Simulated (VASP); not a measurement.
# AlSi27C28 (a cell with a defect) in VASP: further runs

The runs below take AlSi27C28 (a cell with a defect) through relaxation of the atoms, single point, with PBE, HSE06.

Everything below comes from runs of VASP 6.6.1. Logs are shortened: lines on timing, memory, paths and dates and some standing lists are left out, and cuts for length are marked.

## 1. The crystal as given

The cell holds a defect, 56 atoms: a = 8.184 Å, b = 8.184 Å, c = 10.127 Å, α = 90.00°, β = 90.00°, γ = 120.00°.

## 2. Relaxation of the atoms, PBE

INCAR reads:

```
SYSTEM = AlSi27C28
PREC = Normal ; ENCUT = 450
EDIFF = 1E-6 ; ISMEAR = 0
SIGMA = 0.01 ; LREAL = Auto
LASPH = .True. ; NELM = 80
ALGO = Normal ; ISIF = 2
LWAVE = .False. ; LCHARG = .False.
GGA = PE ; IBRION = 2
NSW = 70 ; EDIFFG = -0.025
ICORELEVEL = 1 ; NELECT = 224.0
ISYM = 0 ; KPAR = 4
NCORE = 2
```

KPOINTS reads:

```
regular mesh
0
Gamma
  2 2 2
  0 0 0
```

POSCAR reads:

```
AlSi27C28
1.0
    1.5465940000      8.0363460000      0.0000000000
   -7.7329770000     -2.6787820000      0.0000000000
    0.0000000000      0.0000000000     10.1265810000
Al Si C
1 27 28
Direct
    0.3347086200      0.6619103200      0.9339038400
    0.1904760000      0.2380950000      0.9378460000
    0.6190474300      0.5238092900      0.9378460000
    0.0476188600      0.8095235700      0.9378460000
    0.4761902900      0.0952378600      0.9378460000
    0.9047617100      0.3809521400      0.9378460000
    0.7619045700      0.9523807100      0.9378460000
    0.5238097100      0.9047621400      0.4378460000
    0.3809525700      0.4761907100      0.4378460000
    0.8095240000      0.7619050000      0.4378460000
    0.2380954300      0.0476192900      0.4378460000
    0.6666668600      0.3333335700      0.4378460000
    0.0952382900      0.6190478600      0.4378460000
    0.9523811400      0.1904764300      0.4378460000
    0.2857142900      0.8571428600      0.6878980000
    0.1428571400      0.4285714300      0.6878980000
    0.5714285700      0.7142857100      0.6878980000
    0.0000000000      0.0000000000      0.6878980000
    0.4285714300      0.2857142900      0.6878980000
    0.8571428600      0.5714285700      0.6878980000
    0.7142857100      0.1428571400      0.6878980000
    0.2857142900      0.8571428600      0.1878980000
    0.1428571400      0.4285714300      0.1878980000
    0.5714285700      0.7142857100      0.1878980000
    0.0000000000      0.0000000000      0.1878980000
    0.4285714300      0.2857142900      0.1878980000
    0.8571428600      0.5714285700      0.1878980000
    0.7142857100      0.1428571400      0.1878980000
    0.3374078600      0.6721592600      0.7600231900
    0.1904760000      0.2380950000      0.7498070000
    0.6190474300      0.5238092900      0.7498070000
    0.0476188600      0.8095235700      0.7498070000
    0.4761902900      0.0952378600      0.7498070000
    0.9047617100      0.3809521400      0.7498070000
    0.7619045700      0.9523807100      0.7498070000
    0.5238097100      0.9047621400      0.2498070000
    0.3809525700      0.4761907100      0.2498070000
    0.8095240000      0.7619050000      0.2498070000
    0.2380954300      0.0476192900      0.2498070000
    0.6666668600      0.3333335700      0.2498070000
    0.0952382900      0.6190478600      0.2498070000
    0.9523811400      0.1904764300      0.2498070000
    0.2857142900      0.8571428600      0.5004470000
    0.1428571400      0.4285714300      0.5004470000
    0.5714285700      0.7142857100      0.5004470000
    0.0000000000      0.0000000000      0.5004470000
    0.4285714300      0.2857142900      0.5004470000
    0.8571428600      0.5714285700      0.5004470000
    0.7142857100      0.1428571400      0.5004470000
    0.2921692900      0.8529238400      0.9977450800
    0.1464455600      0.4285166700      0.0073543900
    0.5648838200      0.7169500000      0.0039577900
    0.0000000000      0.0000000000      0.0004470000
    0.4285714300      0.2857142900      0.0004470000
    0.8571428600      0.5714285700      0.0004470000
    0.7142857100      0.1428571400      0.0004470000
```

Potentials or basis: VASP PAW PBE potentials, release 64 (Al, Si, C).

Run with:

```
cat potpaw_PBE.64/Al/POTCAR potpaw_PBE.64/Si/POTCAR potpaw_PBE.64/C/POTCAR > POTCAR
mpirun -np 8 vasp_std > vasp.out
```

OUTCAR:

```text
SYSTEM = AlSi27C28
   PREC = Normal
   ENCUT = 450
   EDIFF = 1E-6
   ISMEAR = 0
   LREAL = Auto
   LASPH = .True.
   NELM = 80
   ISIF = 2
   GGA = PE
   IBRION = 2
   NSW = 70
   EDIFFG = -0.025
   NELECT = 224.0
   ISYM = 0

 ion  position               nearest neighbor table
   1  0.335  0.662  0.934-  29 1.76  52 1.85  50 1.88  51 1.91  17 3.05  16 3.05   3 3.05   2 3.05
                            15 3.09   7 3.09   6 3.09  24 3.12  23 3.12   5 3.13   4 3.13  22 3.16
   2  0.190  0.238  0.938-  53 1.90  54 1.90  51 1.90  30 1.90   1 3.05   6 3.09   5 3.09   4 3.09
                             7 3.09   3 3.09  18 3.10  16 3.10  19 3.10  25 3.10  23 3.10  26 3.10
   3  0.619  0.524  0.938-  54 1.90  55 1.90  31 1.90  52 1.96   1 3.05   6 3.09   7 3.09   5 3.09
                             4 3.09   2 3.09  19 3.10  17 3.10  20 3.10  26 3.10  24 3.10  27 3.10
   4  0.048  0.810  0.938-  55 1.90  53 1.90  32 1.90  50 1.95   7 3.09   6 3.09   2 3.09   3 3.09
                             5 3.09  20 3.10  18 3.10  15 3.10  27 3.10  25 3.10  22 3.10   1 3.13
   5  0.476  0.095  0.938-  50 1.89  54 1.90  56 1.90  33 1.90   7 3.09   2 3.09   3 3.09   6 3.09
                             4 3.09  15 3.10  19 3.10  21 3.10  22 3.10  26 3.10  28 3.10   1 3.13
   6  0.905  0.381  0.938-  56 1.90  55 1.90  34 1.90  51 1.95   3 3.09   2 3.09   4 3.09   7 3.09
                             5 3.09   1 3.09  21 3.10  20 3.10  16 3.10  28 3.10  27 3.10  23 3.10
   7  0.762  0.952  0.938-  56 1.90  53 1.90  35 1.90  52 1.91   1 3.09   5 3.09   4 3.09   3 3.09
                             6 3.09   2 3.09  17 3.10  21 3.10  18 3.10  24 3.10  28 3.10  25 3.10
   8  0.524  0.905  0.438-  49 1.90  45 1.90  43 1.90  36 1.90  11 3.09  10 3.09  12 3.09   9 3.09
                            13 3.09  14 3.09  28 3.10  24 3.10  22 3.10  21 3.10  17 3.10  15 3.10
   9  0.381  0.476  0.438-  45 1.90  47 1.90  44 1.90  37 1.90  13 3.09  12 3.09  11 3.09   8 3.09
[... 65 lines left out ...]
  55  0.857  0.571  0.000-   4 1.90   6 1.90   3 1.90  27 1.90
  56  0.714  0.143  0.000-   6 1.90   7 1.90   5 1.90  28 1.90

IMPORTANT INFORMATION: All symmetrisations will be switched off!
NOSYMM: (Re-)initialisation of all symmetry stuff for point group C_1.

----------------------------------------------------------------------------------------

                                     Primitive cell

  volume of cell :     587.3608

  direct lattice vectors                    reciprocal lattice vectors
     1.546594000  8.036346000  0.000000000    -0.046184391  0.133322844  0.000000000
    -7.732977000 -2.678782000  0.000000000    -0.138553173  0.026664545  0.000000000
     0.000000000  0.000000000 10.126581000     0.000000000  0.000000000  0.098750012

  length of vectors
     8.183813905  8.183813676 10.126581000     0.141095637  0.141095640  0.098750012

  position of ions in fractional coordinates (direct lattice)
     0.334708620  0.661910320  0.933903840
     0.190476000  0.238095000  0.937846000
     0.619047430  0.523809290  0.937846000
     0.047618860  0.809523570  0.937846000
     0.476190290  0.095237860  0.937846000
[... 209 lines left out ...]
  ---------------------------------------------------
  ext. energy  EPLUGINS =         0.00000000
  ---------------------------------------------------
  free energy    TOTEN  =      -409.10811552 eV

  energy without entropy =     -409.10811552  energy(sigma->0) =     -409.10811552

------------------------ aborting loop because EDIFF is reached ----------------------------------------

  FORCE on cell =-STRESS in cart. coord.  units (eV):
  Direction    XX          YY          ZZ          XY          YZ          ZX
  --------------------------------------------------------------------------------------
  -------------------------------------------------------------------------------------
  Total       15.7831188     15.9527418     20.2530471     -0.0202459      0.3160618      0.6636984
  in kB       43.0525042     43.5151945     55.2453798     -0.0552259      0.8621395      1.8104076
  external PRESSURE =      47.2710262 kB  Pullay stress =       0.0000000 kB
[... 251 lines left out ...]
  FREE ENERGIE OF THE ION-ELECTRON SYSTEM (eV)
  ---------------------------------------------------
  free  energy   TOTEN  =      -410.3638615845 eV

  energy  without entropy=     -410.3638615845  energy(sigma->0) =     -410.36386158

[... ionic steps 4 to 11 ...]

--------------------------------------- Ionic step       12  -------------------------------------------

 number of electron     224.0000230 magnetization

------------------------ aborting loop because EDIFF is reached ----------------------------------------
[... 175 lines left out ...]
--------------------------------------- Ionic step       14  -------------------------------------------

 number of electron     224.0000229 magnetization

 Free energy of the ion-electron system (eV)
  ---------------------------------------------------
  ext. energy  EPLUGINS =         0.00000000
  ---------------------------------------------------
  free energy    TOTEN  =      -410.53110539 eV

  energy without entropy =     -410.53110539  energy(sigma->0) =     -410.53110539

 the core state eigenenergies are
   1-  1s  -1495.2087  2s    -92.8397  2p    -54.2772
   2-  1s  -1771.3046  2s   -125.1828  2p    -81.2131
   3-  1s  -1771.3058  2s   -125.1846  2p    -81.2149
   4-  1s  -1771.3053  2s   -125.1832  2p    -81.2135
   5-  1s  -1771.3069  2s   -125.1854  2p    -81.2157
   6-  1s  -1771.3055  2s   -125.1842  2p    -81.2145
[... 48 lines left out ...]
  55-  1s   -255.6199
  56-  1s   -255.6197

 E-fermi :   8.1780     XC(G=0): -11.3018

 val. band max:        8.0693950398   @ k =   0.0000   0.0000   0.0000
 cond. band min:      10.1882036017   @ k =   0.5000   0.0000   0.0000
 fundamental gap:      2.1188085619
 Fermi energy:         8.1780379878

 k-point     1 :       0.0000    0.0000    0.0000
  band No.  band energies     occupation
      1      -7.3822      2.00000
      2      -6.2147      2.00000
      3      -6.1636      2.00000
      4      -5.1208      2.00000
      5      -5.1162      2.00000
      6      -5.1161      2.00000
[... 1005 lines left out ...]
    123      12.1306      0.00000
    124      12.2534      0.00000
 [bands above 124 left out]

------------------------ aborting loop because EDIFF is reached ----------------------------------------

  FORCE on cell =-STRESS in cart. coord.  units (eV):
  Direction    XX          YY          ZZ          XY          YZ          ZX
  --------------------------------------------------------------------------------------
  -------------------------------------------------------------------------------------
  Total       16.2106363     16.2576007     15.5618041      0.0404623      0.0097037      0.0118823
  in kB       44.2186679     44.3467751     42.4488116      0.1103712      0.0264694      0.0324121
  external PRESSURE =      43.6714182 kB  Pullay stress =       0.0000000 kB
[... 71 lines left out ...]
  FREE ENERGIE OF THE ION-ELECTRON SYSTEM (eV)
  ---------------------------------------------------
  free  energy   TOTEN  =      -410.5311053896 eV

  energy  without entropy=     -410.5311053896  energy(sigma->0) =     -410.53110539

 reached required accuracy - stopping structural energy minimisation
```

Run time: 8.1 min. Hardware: 8 MPI ranks of Intel Xeon Platinum 8488C (Sapphire Rapids), shared host; peak memory 0.36 GiB.

What came out:

| Property | Result |
| --- | --- |
| Free energy | -410.5311 eV |
| Energy gained by relaxing | 25.4 meV/atom |
| Ionic steps | 14 |
| Largest force after relaxing | 0.015 eV/Å |
| Band gap on the k mesh | 2.12 eV, indirect (least direct gap 2.40 eV) |

Forces on the atoms (eV/Å):
```
Al   0.001 -0.004  0.008
Si   0.006 -0.001  0.006
Si  -0.003  0.000  0.005
Si   0.000 -0.007  0.003
Si  -0.006  0.003  0.001
Si  -0.010 -0.004  0.000
Si  -0.013  0.002  0.006
Si   0.001  0.001  0.000
Si   0.000  0.000  0.001
Si   0.004  0.008 -0.006
Si   0.000  0.000 -0.007
Si   0.002  0.000 -0.011
Si   0.001 -0.001 -0.003
Si  -0.001  0.003 -0.001
Si  -0.003 -0.004  0.008
Si   0.003 -0.003  0.000
Si   0.003  0.005  0.001
Si  -0.001  0.003 -0.005
Si  -0.006 -0.005  0.003
Si   0.003  0.005  0.004
Si   0.004  0.004  0.001
Si   0.000  0.000  0.003
Si  -0.002 -0.001  0.003
Si   0.001  0.002  0.005
Si  -0.001  0.002 -0.006
Si   0.005 -0.001 -0.003
Si  -0.005 -0.002 -0.007
Si  -0.003  0.006 -0.003
C    0.005 -0.001 -0.003
C    0.005  0.002 -0.003
C    0.003 -0.001 -0.006
C    0.000 -0.002 -0.002
C    0.002  0.000 -0.007
C    0.007 -0.002 -0.008
C    0.004 -0.005 -0.005
C   -0.003  0.004  0.006
C    0.001  0.003  0.006
C   -0.005  0.006 -0.002
C    0.001 -0.004  0.002
C    0.001 -0.001  0.009
C   -0.003 -0.002  0.004
C    0.004  0.001  0.002
C   -0.005 -0.001  0.001
C    0.002  0.001 -0.007
C    0.000  0.005 -0.008
C    0.001  0.002  0.010
C    0.007 -0.003  0.006
C   -0.004  0.003  0.007
C    0.009  0.003  0.007
C   -0.003  0.000 -0.004
C   -0.005 -0.007 -0.009
C    0.000 -0.002 -0.011
C   -0.001 -0.002  0.005
C    0.001 -0.003  0.000
C   -0.007 -0.001  0.004
C   -0.001 -0.003 -0.002
```

The path:
```tsv
step	energy change (eV)	largest force (eV/Å)	pressure (GPa)
1	0.0000	6.5408	4.73
2	-0.4978	3.1897	4.85
3	-1.2557	0.9237	4.40
4	-1.3844	0.3756	4.38
5	-1.3889	0.3445	4.37
6	-1.4110	0.1915	4.36
7	-1.4111	0.1800	4.36
8	-1.4195	0.0810	4.37
9	-1.4199	0.0727	4.37
10	-1.4221	0.0429	4.37
11	-1.4221	0.0373	4.37
12	-1.4228	0.0371	4.37
13	-1.4228	0.0387	4.37
14	-1.4230	0.0147	4.37
```

Final structure:
```
Al Si C
1.0
     1.54659    8.03635    0.00000
    -7.73298   -2.67878    0.00000
     0.00000    0.00000   10.12658
Al Si C
1 27 28
Direct
  0.33357 0.66659 0.93787
  0.19000 0.23826 0.93937
  0.62189 0.52658 0.93920
  0.04877 0.81015 0.93939
  0.47348 0.09489 0.93924
  0.90520 0.37815 0.93923
  0.76183 0.95126 0.93938
  0.52360 0.90454 0.43739
  0.38112 0.47656 0.43739
  0.81073 0.76199 0.43802
  0.23820 0.04868 0.43799
  0.66678 0.33339 0.43834
  0.09561 0.61899 0.43740
  0.95147 0.18944 0.43798
  0.28610 0.85594 0.68736
  0.14431 0.43010 0.68743
  0.57014 0.71418 0.68741
  0.00020 0.00006 0.68920
  0.42889 0.28612 0.68911
  0.85758 0.57142 0.68912
  0.71411 0.14269 0.68913
  0.28534 0.85853 0.18692
  0.14152 0.42651 0.18691
  0.57351 0.71472 0.18692
  0.00010 0.99992 0.18756
  0.42881 0.28663 0.18748
  0.85816 0.57127 0.18748
  0.71344 0.14192 0.18749
  0.33352 0.66676 0.74115
  0.19071 0.23844 0.75031
  0.61965 0.52451 0.75022
  0.04808 0.80956 0.75030
  0.47577 0.09508 0.75023
  0.90518 0.38065 0.75024
  0.76185 0.95223 0.75032
  0.52346 0.90436 0.24977
  0.38117 0.47658 0.24978
  0.81134 0.76173 0.25108
  0.23832 0.04939 0.25103
  0.66680 0.33329 0.25017
  0.09571 0.61883 0.24978
  0.95069 0.18869 0.25104
  0.28543 0.85827 0.49936
  0.14184 0.42708 0.49943
  0.57306 0.71474 0.49942
  0.00015 0.00006 0.50152
  0.42901 0.28650 0.50115
  0.85767 0.57117 0.50116
  0.71370 0.14253 0.50114
  0.28329 0.86558 0.00342
  0.13453 0.41730 0.00343
  0.58279 0.71677 0.00345
  0.00019 0.99991 0.00025
  0.43043 0.28893 0.00037
  0.85899 0.56963 0.00035
  0.71117 0.14106 0.00039
```

Core levels (eV, on the scale of the bands):
```
atom                           levels
1 Al   1s -1495.2, 2s -92.8, 2p -54.3
2 Si  1s -1771.3, 2s -125.2, 2p -81.2
3 Si  1s -1771.3, 2s -125.2, 2p -81.2
4 Si  1s -1771.3, 2s -125.2, 2p -81.2
5 Si  1s -1771.3, 2s -125.2, 2p -81.2
6 Si  1s -1771.3, 2s -125.2, 2p -81.2
```

Caveat: the k mesh is coarse (spacing up to 0.44 Å⁻¹), so the values aren't converged; the cell is charged against a uniform background, so pressure and absolute levels hang on convention; the cutoff is under 1.25 times the usual one of these potentials, so pressure, stress and relaxed cells hold a basis-set (Pulay) error.

(Part 1 of 2 ends here.)
